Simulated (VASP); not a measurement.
# ScIr3 (Pm-3m) in VASP: further runs

One crystal, ScIr3, is run at these levels: revTPSS, r2SCAN+rVV10, r2SCAN; tasks: relaxation of cell and atoms, relaxation of the atoms.

Everything below comes from runs of VASP 6.6.1. Logs are shortened: lines on timing, memory, paths and dates and some standing lists are left out, and cuts for length are marked.

**1. The structure**

Symmetry: Pm-3m, No. 221, cubic system. The conventional cell has a = 3.928 Å, b = 3.928 Å, c = 3.928 Å, α = 90.00°, β = 90.00°, γ = 90.00°. Around Ir (site symmetry 4/mmm) lie 8 Ir at 2.78 Å and 4 Sc at 2.78 Å. Sc (site symmetry m-3m) has 12 Ir at 2.78 Å as nearest neighbours.

The cell comes from a database or a generator and needn't be the stable form of this composition.

**2. Relaxation of cell and atoms, revTPSS**

INCAR reads:

```
PREC = Accurate
ENCUT = 600
EDIFF = 1E-6
ISMEAR = 1
SIGMA = 0.1
LREAL = False
LASPH = True
NELM = 100
ALGO = Normal
ISIF = 3
LWAVE = False
LCHARG = False
METAGGA = RTPSS
LMIXTAU = True
IBRION = 2
NSW = 60
EDIFFG = -0.01
```

KPOINTS reads:

```
regular mesh
0
Gamma
  7 7 7
```

POSCAR reads:

```
ScIr3
1.0
    3.9276704000      0.0000000000      0.0000000000
    0.0000000000      3.9276704000      0.0000000000
    0.0000000000      0.0000000000      3.9276704000
Ir Sc
3 1
Direct
    0.5000000000      0.0000000000      0.5000000000
    0.5000000000      0.5000000000      0.0000000000
    0.0000000000      0.5000000000      0.5000000000
    0.0000000000      0.0000000000      0.0000000000
```

Potentials or basis: VASP PAW PBE potentials, release 64 (Ir, Sc_sv).

Started as:

```bash
$ cat potpaw_PBE.64/Ir/POTCAR potpaw_PBE.64/Sc_sv/POTCAR > POTCAR
$ mpirun -np 1 vasp_std > vasp.out
```

OUTCAR:

```text
PREC = Accurate
   ENCUT = 600
   EDIFF = 1E-6
   ISMEAR = 1
   LREAL = False
   LASPH = True
   NELM = 100
   ISIF = 3
   METAGGA = RTPSS
   IBRION = 2
   NSW = 60
   EDIFFG = -0.01

 ion  position               nearest neighbor table
   1  0.500  0.000  0.500-   2 2.78   3 2.78   4 2.78   2 2.78   4 2.78   2 2.78   3 2.78   2 2.78
                             3 2.78   4 2.78   4 2.78   3 2.78
   2  0.500  0.500  0.000-   1 2.78   3 2.78   4 2.78   1 2.78   3 2.78   1 2.78   4 2.78   1 2.78
                             3 2.78   4 2.78   3 2.78   4 2.78
   3  0.000  0.500  0.500-   1 2.78   2 2.78   4 2.78   2 2.78   4 2.78   1 2.78   4 2.78   4 2.78
                             1 2.78   2 2.78   2 2.78   1 2.78
   4  0.000  0.000  0.000-   1 2.78   2 2.78   3 2.78   1 2.78   3 2.78   2 2.78   3 2.78   3 2.78
                             1 2.78   2 2.78   1 2.78   2 2.78

  LATTYP: Found a simple cubic cell.
 ALAT       =     3.9276704000

  Lattice vectors:

 A1 = (   3.9276704000,   0.0000000000,   0.0000000000)
 A2 = (   0.0000000000,   3.9276704000,   0.0000000000)
 A3 = (   0.0000000000,   0.0000000000,   3.9276704000)

Analysis of symmetry for initial positions (statically):
=====================================================================
 Subroutine PRICEL returns:
 Original cell was already a primitive cell.

 Routine SETGRP: Setting up the symmetry group for a
 simple cubic supercell.

 Subroutine GETGRP returns: Found 48 space group operations
 (whereof 48 operations were pure point group operations)
 out of a pool of 48 trial point group operations.

The static configuration has the point symmetry O_h .

Analysis of symmetry for dynamics (positions and initial velocities):
=====================================================================
 Subroutine PRICEL returns:
 Original cell was already a primitive cell.

 Routine SETGRP: Setting up the symmetry group for a
 simple cubic supercell.

 Subroutine GETGRP returns: Found 48 space group operations
 (whereof 48 operations were pure point group operations)
 out of a pool of 48 trial point group operations.

The dynamic configuration has the point symmetry O_h .

 Subroutine INISYM returns: Found 48 space group operations
 (whereof 48 operations are pure point group operations),
 and found     1 'primitive' translations

----------------------------------------------------------------------------------------
[... 83 lines left out ...]
   PREC   = accura    normal or accurate (medium, high low for compatibility)
   ISTART =      0    job   : 0-new  1-cont  2-samecut
   ICHARG =      2    charge: 1-file 2-atom 10-const
   ISPIN  =      1    spin polarized calculation?
   LNONCOLLINEAR =      F non collinear calculations
   LSORBIT =      F    spin-orbit coupling
   LASPH  =      T    aspherical Exc in radial PAW
   ENCUT  =  600.0 eV  44.10 Ry    6.64 a.u.   7.84  7.84  7.84*2*pi/ulx,y,z
   NELM   =    100;   NELMIN=  2; NELMDL= -5     # of ELM steps
   EDIFF  = 0.1E-05   stopping-criterion for ELM
   LREAL  =      F    real-space projection
   EDIFFG = -.1E-01   stopping-criterion for IOM
   NSW    =     60    number of steps for IOM
   IBRION =      2    ionic relax: 0-MD 1-quasi-New 2-CG
   NFREE  =      1    steps in history (QN), initial steepest desc. (CG)
   ISIF   =      3    stress and relaxation
   ISYM   =      2    0-nonsym 1-usesym 2-fastsym
   POTIM  = 0.5000    time-step for ionic-motion
   TEBEG  =    0.0;   TEEND  =   0.0 temperature during run
   PSTRESS=    0.0 pullay stress
   NELECT =      38.0000    total number of electrons
   NUPDOWN=      -1.0000    fix difference up-down
   EMIN   =  10.00;   EMAX   =-10.00  energy-range for DOS
   EFERMI =   0.00;   METHOD = LEGACY
   ISMEAR =     1;   SIGMA  =   0.10  broadening in eV -4-tet -1-fermi 0-gaus
   EFERMI_NEDOS =   21; number of points for ismear=-14 and -15
   IALGO  =     38    algorithm
   IMIX   =      4    mixing-type and parameters
     AMIX     =   0.40;   BMIX     =  1.00
     AMIX_MAG =   1.60;   BMIX_MAG =  1.00
  volume/ion in A,a.u.               =      15.15       102.22
  Fermi-wavevector in a.u.,A,eV,Ry     =   1.401310  2.648093 26.717362  1.963671
  Thomas-Fermi vector in A             =   2.524184
   LORBIT       =      0    0 simple, 1 ext, 2 COOP (PROOUT), +10 PAW based schemes
   METAGGA = RTPSS    functional components
   LHFCALC =     F    Hartree Fock is set to
   AEXX    =    0.0000 exact exchange contribution
   IVDW    =     0    specifies the selected vdW correction
   LEPSILON=     F    determine dielectric tensor
   LRPA    =     F    only Hartree local field effects (RPA)
 conjugate gradient relaxation of ions
 non-spin polarized calculation
 Methfessel and Paxton  Order N= 1 SIGMA  =   0.10
  energy-cutoff  :      600.00
  volume of cell :       60.59
 maximum number of plane-waves:      2034
 NGX is ok and might be reduce to    32
   NGX = 15   NGY = 15   NGZ = 15

--------------------------------------- Ionic step        1  -------------------------------------------

 number of electron      37.9999993 magnetization

 Free energy of the ion-electron system (eV)
  ---------------------------------------------------
  ext. energy  EPLUGINS =         0.00000000
  ---------------------------------------------------
  free energy    TOTEN  =        84.72355472 eV

  energy without entropy =       84.72629597  energy(sigma->0) =       84.72446847

------------------------ aborting loop because EDIFF is reached ----------------------------------------

  FORCE on cell =-STRESS in cart. coord.  units (eV):
  Direction    XX          YY          ZZ          XY          YZ          ZX
  --------------------------------------------------------------------------------------
  -------------------------------------------------------------------------------------
  Total       -1.6475751     -1.6475751     -1.6475751      0.0000000      0.0000000      0.0000000
  in kB      -43.5663027    -43.5663027    -43.5663027      0.0000000      0.0000000      0.0000000
  external PRESSURE =     -43.5663027 kB  Pullay stress =       0.0000000 kB
[... 63 lines left out ...]
--------------------------------------- Ionic step        3  -------------------------------------------

 number of electron      37.9999995 magnetization

 Free energy of the ion-electron system (eV)
  ---------------------------------------------------
  ext. energy  EPLUGINS =         0.00000000
  ---------------------------------------------------
  free energy    TOTEN  =        84.70965446 eV

  energy without entropy =       84.71260968  energy(sigma->0) =       84.71063954

 E-fermi :   8.2647     XC(G=0): -13.5522

 val. band max:        8.2539527519   @ k =   0.4286   0.2857   0.0000
 cond. band min:       8.2784768231   @ k =   0.1429   0.1429   0.0000
 fundamental gap:      0.0245240712
 Fermi energy:         8.2647027112

 k-point     1 :       0.0000    0.0000    0.0000
  band No.  band energies     occupation
      1     -40.8048      2.00000
      2     -18.9835      2.00000
      3     -18.9835      2.00000
      4     -18.9835      2.00000
      5      -0.8115      2.00000
      6       1.9550      2.00000
[... 540 lines left out ...]
  FREE ENERGIE OF THE ION-ELECTRON SYSTEM (eV)
  ---------------------------------------------------
  free  energy   TOTEN  =        84.7096544649 eV

  energy  without entropy=       84.7126096765  energy(sigma->0) =       84.71063954

 reached required accuracy - stopping structural energy minimisation
```

Wall time 3.4 min (1 thread of Intel Xeon Platinum 8488C (Sapphire Rapids), shared host); peak memory 0.22 GiB.

Results:

```yaml
Free_energy: 84.7097 eV
Relaxed_volume: 14.90 Å³/atom
Relaxed_cell: a = 3.906 Å, b = 3.906 Å, c = 3.906 Å, α = 90.00°, β = 90.00°, γ = 90.00°
Space_group_after_relaxing_to_0.05_Å: Pm-3m (No. 221)
Energy_gained_by_relaxing: 3.5 meV/atom
Ionic_steps: 3
Pressure_after_relaxing: -0.1 GPa
Band_gap_on_the_k_mesh: none (metal or under the smearing width)
```

Step by step:
```csv
step,energy change (eV),largest force (eV/Å),pressure (GPa),volume (Å³)
1,0.0000,0.0000,-4.36,60.59
2,0.0866,0.0000,13.23,57.05
3,-0.0139,0.0000,-0.06,59.61
```

Final structure:
```yaml
crystal:
  lattice:
    - [3.90628, 0.00000, 0.00000]
    - [0.00000, 3.90628, 0.00000]
    - [0.00000, 0.00000, 3.90628]
  atoms:
    - { symbol: Ir, position: [0.50000, 0.00000, 0.50000] }
    - { symbol: Ir, position: [0.50000, 0.50000, 0.00000] }
    - { symbol: Ir, position: [0.00000, 0.50000, 0.50000] }
    - { symbol: Sc, position: [0.00000, 0.00000, 0.00000] }
```

Caveat: the PAW data sets were made with another functional, which shifts forces and pressure a little. The run has no spin-orbit coupling, so splittings on Ir are missing.

(Part 1 of 2 ends here.)
